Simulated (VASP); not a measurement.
# Cs2RbNF6 (Fm-3m) in VASP: a series of runs, part 2 of 2

VASP 6.6.1. The steps go on from the part before.

## (3) Single point, r2SCAN

This run uses another cell than the first one, of 19.04 Å³/atom.

POSCAR reads:

```
Cs2RbNF6
1.0
    0.0000000000      4.5661250000      4.5661250000
    4.5661250000      0.0000000000      4.5661250000
    4.5661250000      4.5661250000      0.0000000000
Cs Rb N F
2 1 1 6
Direct
    0.2500000000      0.2500000000      0.2500000000
    0.7500000000      0.7500000000      0.7500000000
    0.5000000000      0.5000000000      0.5000000000
    0.0000000000      0.0000000000      0.0000000000
    0.2027110000      0.7972890000      0.7972890000
    0.2027110000      0.7972890000      0.2027110000
    0.7972890000      0.2027110000      0.7972890000
    0.7972890000      0.7972890000      0.2027110000
    0.2027110000      0.2027110000      0.7972890000
    0.7972890000      0.2027110000      0.2027110000
```

INCAR.step1 reads:

```
SYSTEM = Cs2RbNF6
PREC = Accurate
ENCUT = 520
ISMEAR = 0
SIGMA = 0.01
LREAL = .FALSE.
LASPH = .TRUE.
NELM = 100
NBANDS = 48
GGA = PE
ALGO = Normal
EDIFF = 1E-4
LWAVE = .TRUE.
LCHARG = .FALSE.
```

INCAR.step2 reads:

```
SYSTEM = Cs2RbNF6
PREC = Accurate
ENCUT = 520
EDIFF = 1E-6
ISMEAR = 0
SIGMA = 0.01
LREAL = .FALSE.
LASPH = .TRUE.
NELM = 100
ALGO = Normal
ISIF = 2
LWAVE = .FALSE.
LCHARG = .TRUE.
METAGGA = R2SCAN
LMIXTAU = .TRUE.
LELF = .TRUE.
LVHAR = .TRUE.
NBANDS = 48
ISTART = 1
```

KPOINTS reads:

```
regular mesh
0
G
  3 3 3
  0 0 0
```

Potentials or basis: VASP PAW PBE potentials, release 64 (Cs_sv, Rb_sv, N, F).

Run with:

```sh
> cat potpaw_PBE.64/Cs_sv/POTCAR potpaw_PBE.64/Rb_sv/POTCAR potpaw_PBE.64/N/POTCAR potpaw_PBE.64/F/POTCAR > POTCAR
> cp INCAR.step1 INCAR
> mpirun -np 1 vasp_std > vasp.out
> cp INCAR.step2 INCAR
> mpirun -np 1 vasp_std > vasp.out
```

OUTCAR:

```text
SYSTEM = Cs2RbNF6
   PREC = Accurate
   ENCUT = 520
   EDIFF = 1E-6
   ISMEAR = 0
   LREAL = .FALSE.
   LASPH = .TRUE.
   NELM = 100
   ISIF = 2
   METAGGA = R2SCAN
   ISTART = 1

 ion  position               nearest neighbor table
   1  0.250  0.250  0.250-   3 3.95   3 3.95   3 3.95   3 3.95
   2  0.750  0.750  0.750-   3 3.95   3 3.95   3 3.95   3 3.95
   3  0.500  0.500  0.500-   5 2.71   6 2.71   7 2.71   8 2.71   9 2.71  10 2.71   1 3.95   2 3.95
                             1 3.95   1 3.95   1 3.95   2 3.95   2 3.95   2 3.95
   4  0.000  0.000  0.000-
   5  0.203  0.797  0.797-   3 2.71
   6  0.203  0.797  0.203-   3 2.71
   7  0.797  0.203  0.797-   3 2.71
   8  0.797  0.797  0.203-   3 2.71
   9  0.203  0.203  0.797-   3 2.71
  10  0.797  0.203  0.203-   3 2.71

  LATTYP: Found a face centered cubic cell.
 ALAT       =     9.1322500000

  Lattice vectors:

 A1 = (   0.0000000000,   4.5661250000,   4.5661250000)
 A2 = (   4.5661250000,   0.0000000000,   4.5661250000)
 A3 = (   4.5661250000,   4.5661250000,   0.0000000000)

Analysis of symmetry for initial positions (statically):
=====================================================================
 Subroutine PRICEL returns:
 Original cell was already a primitive cell.

 Routine SETGRP: Setting up the symmetry group for a
 face centered cubic supercell.

 Subroutine GETGRP returns: Found 48 space group operations
 (whereof 48 operations were pure point group operations)
 out of a pool of 48 trial point group operations.

The static configuration has the point symmetry O_h .

Analysis of symmetry for dynamics (positions and initial velocities):
=====================================================================
 Subroutine PRICEL returns:
 Original cell was already a primitive cell.

 Routine SETGRP: Setting up the symmetry group for a
 face centered cubic supercell.

 Subroutine GETGRP returns: Found 48 space group operations
 (whereof 48 operations were pure point group operations)
 out of a pool of 48 trial point group operations.

The dynamic configuration has the point symmetry O_h .

 Subroutine INISYM returns: Found 48 space group operations
 (whereof 48 operations are pure point group operations),
 and found     1 'primitive' translations

----------------------------------------------------------------------------------------

                                     Primitive cell

  volume of cell :     190.4028

  direct lattice vectors                    reciprocal lattice vectors
     0.000000000  4.566125000  4.566125000    -0.109502039  0.109502039  0.109502039
     4.566125000  0.000000000  4.566125000     0.109502039 -0.109502039  0.109502039
     4.566125000  4.566125000  0.000000000     0.109502039  0.109502039 -0.109502039

  length of vectors
     6.457475902  6.457475902  6.457475902     0.189663096  0.189663096  0.189663096

  position of ions in fractional coordinates (direct lattice)
     0.250000000  0.250000000  0.250000000
     0.750000000  0.750000000  0.750000000
     0.500000000  0.500000000  0.500000000
     0.000000000  0.000000000  0.000000000
     0.202711000  0.797289000  0.797289000
     0.202711000  0.797289000  0.202711000
     0.797289000  0.202711000  0.797289000
     0.797289000  0.797289000  0.202711000
     0.202711000  0.202711000  0.797289000
     0.797289000  0.202711000  0.202711000

  ion indices of the primitive-cell ions
   primitive index   ion index
[... 44 lines left out ...]
   number of dos      NEDOS =    301   number of ions     NIONS =     10
   total plane-waves  NPLWV = 110592
   dimension x,y,z NGX =    48 NGY =   48 NGZ =   48
   dimension x,y,z NGXF=    96 NGYF=   96 NGZF=   96
   ions per type =               2   1   1   6
   NGX,Y,Z   is equivalent  to a cutoff of  12.36, 12.36, 12.36 a.u.
   NGXF,Y,Z  is equivalent  to a cutoff of  24.71, 24.71, 24.71 a.u.
 SYSTEM =  Cs2RbNF6
   PREC   = accura    normal or accurate (medium, high low for compatibility)
   ISTART =      1    job   : 0-new  1-cont  2-samecut
   ICHARG =      0    charge: 1-file 2-atom 10-const
   ISPIN  =      1    spin polarized calculation?
   LNONCOLLINEAR =      F non collinear calculations
   LSORBIT =      F    spin-orbit coupling
   LASPH  =      T    aspherical Exc in radial PAW
   ENCUT  =  520.0 eV  38.22 Ry    6.18 a.u.  12.01 12.01 12.01*2*pi/ulx,y,z
   NELM   =    100;   NELMIN=  2; NELMDL=  0     # of ELM steps
   EDIFF  = 0.1E-05   stopping-criterion for ELM
   LREAL  =      F    real-space projection
   EDIFFG = 0.1E-04   stopping-criterion for IOM
   NSW    =      0    number of steps for IOM
   IBRION =     -1    ionic relax: 0-MD 1-quasi-New 2-CG
   NFREE  =      0    steps in history (QN), initial steepest desc. (CG)
   ISIF   =      2    stress and relaxation
   ISYM   =      2    0-nonsym 1-usesym 2-fastsym
   POTIM  = 0.5000    time-step for ionic-motion
   TEBEG  =    0.0;   TEEND  =   0.0 temperature during run
   PSTRESS=    0.0 pullay stress
   NELECT =      74.0000    total number of electrons
   NUPDOWN=      -1.0000    fix difference up-down
   EMIN   =  10.00;   EMAX   =-10.00  energy-range for DOS
   EFERMI =   0.00;   METHOD = LEGACY
   ISMEAR =     0;   SIGMA  =   0.01  broadening in eV -4-tet -1-fermi 0-gaus
   EFERMI_NEDOS =   21; number of points for ismear=-14 and -15
   IALGO  =     38    algorithm
   IMIX   =      4    mixing-type and parameters
     AMIX     =   0.40;   BMIX     =  1.00
     AMIX_MAG =   1.60;   BMIX_MAG =  1.00
  volume/ion in A,a.u.               =      19.04       128.49
  Fermi-wavevector in a.u.,A,eV,Ry     =   1.194706  2.257666 19.419891  1.427322
  Thomas-Fermi vector in A             =   2.330689
   LORBIT       =      0    0 simple, 1 ext, 2 COOP (PROOUT), +10 PAW based schemes
   METAGGA = R2SCAN    functional components
   LHFCALC =     F    Hartree Fock is set to
   AEXX    =    0.0000 exact exchange contribution
   IVDW    =     0    specifies the selected vdW correction
   LEPSILON=     F    determine dielectric tensor
   LRPA    =     F    only Hartree local field effects (RPA)
 non-spin polarized calculation
 Gauss-broadening in eV      SIGMA  =   0.01
  energy-cutoff  :      520.00
  volume of cell :      190.40
 maximum number of plane-waves:      5118
   NGX = 25   NGY = 25   NGZ = 25

 number of electron      74.0000003 magnetization

 Free energy of the ion-electron system (eV)
  ---------------------------------------------------
  ext. energy  EPLUGINS =         0.00000000
  ---------------------------------------------------
  free energy    TOTEN  =      -108.63903860 eV

  energy without entropy =     -108.63903860  energy(sigma->0) =     -108.63903860

 E-fermi :  -1.8544     XC(G=0):  -9.2890

 val. band max:       -1.9017616663   @ k =   0.3333   0.0000   0.0000
 cond. band min:       1.5107216051   @ k =   0.3333   0.0000   0.0000
 fundamental gap:      3.4124832714
 Fermi energy:        -1.8544027690

 k-point     1 :       0.0000    0.0000    0.0000
  band No.  band energies     occupation
      1     -26.3595      2.00000
      2     -24.1000      2.00000
      3     -23.2639      2.00000
      4     -23.2639      2.00000
      5     -23.2639      2.00000
      6     -22.9762      2.00000
[... 193 lines left out ...]
     47       7.8357      0.00000
     48       8.1804      0.00000

------------------------ aborting loop because EDIFF is reached ----------------------------------------

  FORCE on cell =-STRESS in cart. coord.  units (eV):
  Direction    XX          YY          ZZ          XY          YZ          ZX
  --------------------------------------------------------------------------------------
  -------------------------------------------------------------------------------------
  Total       -2.8859094     -2.8859094     -2.8859094     -0.0000000      0.0000000      0.0000000
  in kB      -24.2839817    -24.2839817    -24.2839817     -0.0000000      0.0000000      0.0000000
  external PRESSURE =     -24.2839817 kB  Pullay stress =       0.0000000 kB

 VOLUME and BASIS-vectors are now :
 -----------------------------------------------------------------------------
  energy-cutoff  :      520.00
  volume of cell :      190.40
      direct lattice vectors                 reciprocal lattice vectors
     0.000000000  4.566125000  4.566125000    -0.109502039  0.109502039  0.109502039
     4.566125000  0.000000000  4.566125000     0.109502039 -0.109502039  0.109502039
     4.566125000  4.566125000  0.000000000     0.109502039  0.109502039 -0.109502039

 POSITION                                       TOTAL-FORCE (eV/Angst)
 -----------------------------------------------------------------------------------
      2.28306      2.28306      2.28306        -0.000000     -0.000000     -0.000000
      6.84919      6.84919      6.84919        -0.000000     -0.000000      0.000000
      4.56613      4.56613      4.56613        -0.000000     -0.000000      0.000000
      0.00000      0.00000      0.00000        -0.000000     -0.000000      0.000000
      7.28104      4.56613      4.56613         0.218887     -0.000000      0.000000
      4.56613      1.85121      4.56613        -0.000000     -0.218887      0.000000
      4.56613      7.28104      4.56613        -0.000000      0.218887      0.000000
      4.56613      4.56613      7.28104        -0.000000     -0.000000      0.218887
      4.56613      4.56613      1.85121        -0.000000     -0.000000     -0.218887
      1.85121      4.56613      4.56613        -0.218887     -0.000000      0.000000
 -----------------------------------------------------------------------------------
    total drift:                               -0.000000     -0.000000      0.000000

  FREE ENERGIE OF THE ION-ELECTRON SYSTEM (eV)
  ---------------------------------------------------
  free  energy   TOTEN  =      -108.6390386037 eV

  energy  without entropy=     -108.6390386037  energy(sigma->0) =     -108.63903860
```

Wall time 1.8 min (1 thread of Intel Xeon 6975P-C (Granite Rapids), shared host); peak memory 0.38 GiB.

Results:

| Item | Value |
| --- | --- |
| Free energy | -108.6390 eV |
| Pressure | -2.4 GPa |
| Largest force | 0.219 eV/Å |
| Band gap on the k mesh | 3.41 eV |

Forces in eV/Å, atoms in the order of the input:
```
Cs   0.000  0.000  0.000
Cs   0.000  0.000  0.000
Rb   0.000  0.000  0.000
N    0.000  0.000  0.000
F    0.219  0.000  0.000
F    0.000 -0.219  0.000
F    0.000  0.219  0.000
F    0.000  0.000  0.219
F    0.000  0.000 -0.219
F   -0.219  0.000  0.000
```

Levels at points of the mesh, in eV from the valence-band top:
```tsv
k point	band 35	band 36	band 37	band 38	band 39	band 40
(0.00, 0.00, 0.00)	-0.67	-0.67	-0.27	3.59	3.59	3.59
```

Caveat: the PAW data sets were made with another functional, which shifts forces and pressure a little; spin-orbit coupling is left out, which moves the levels of the heavy elements; an odd mesh through Γ misses points on the zone boundary, where band edges can lie.

## (4) Single point, r2SCAN

This run uses another cell than the first one, of 19.04 Å³/atom.

POSCAR is that of step 3.

INCAR.step1 reads:

```
ALGO = Normal
EDIFF = 1E-4
ENCUT = 520
GGA = PE
ISMEAR = 0
LASPH = True
LCHARG = False
LREAL = False
LWAVE = True
NBANDS = 48
NELM = 80
PREC = Accurate
SIGMA = 0.01
```

INCAR.step2 reads:

```
ALGO = Normal
EDIFF = 1E-6
ENCUT = 520
ISIF = 2
ISMEAR = 0
ISTART = 1
LASPH = True
LCHARG = False
LMIXTAU = True
LREAL = False
LWAVE = False
METAGGA = R2SCAN
NBANDS = 48
NELM = 80
PREC = Accurate
SIGMA = 0.01
```

KPOINTS reads:

```
k-points
0
Gamma
  3 3 3
```

Run with:

```sh
> cat potpaw_PBE.64/Cs_sv/POTCAR potpaw_PBE.64/Rb_sv/POTCAR potpaw_PBE.64/N/POTCAR potpaw_PBE.64/F/POTCAR > POTCAR
> cp INCAR.step1 INCAR
> mpirun -np 1 vasp_std > vasp.out
> cp INCAR.step2 INCAR
> mpirun -np 1 vasp_std > vasp.out
```

Wall time 98 s (1 thread of Intel Xeon 6975P-C (Granite Rapids), shared host); peak memory 0.39 GiB.

It converged, with:

```yaml
Free_energy: -108.6390 eV
Pressure: -2.4 GPa
Largest_force: 0.219 eV/Å
Band_gap_on_the_k_mesh: 3.41 eV
```

Forces on the atoms (eV/Å):
```
Cs   0.000  0.000  0.000
Cs   0.000  0.000  0.000
Rb   0.000  0.000  0.000
N    0.000  0.000  0.000
F    0.219  0.000  0.000
F    0.000 -0.219  0.000
F    0.000  0.219  0.000
F    0.000  0.000  0.219
F    0.000  0.000 -0.219
F   -0.219  0.000  0.000
```

Levels at points of the mesh, in eV from the valence-band top:
```csv
k point,band 34,band 35,band 36,band 37,band 38,band 39,band 40,band 41
"(0.00, 0.00, 0.00)",-0.67,-0.67,-0.67,-0.27,3.59,3.59,3.59,7.30
```

Caveat: the PAW data sets were made with another functional, which shifts forces and pressure a little; spin-orbit coupling is left out, which moves the levels of the heavy elements; an odd mesh through Γ misses points on the zone boundary, where band edges can lie.
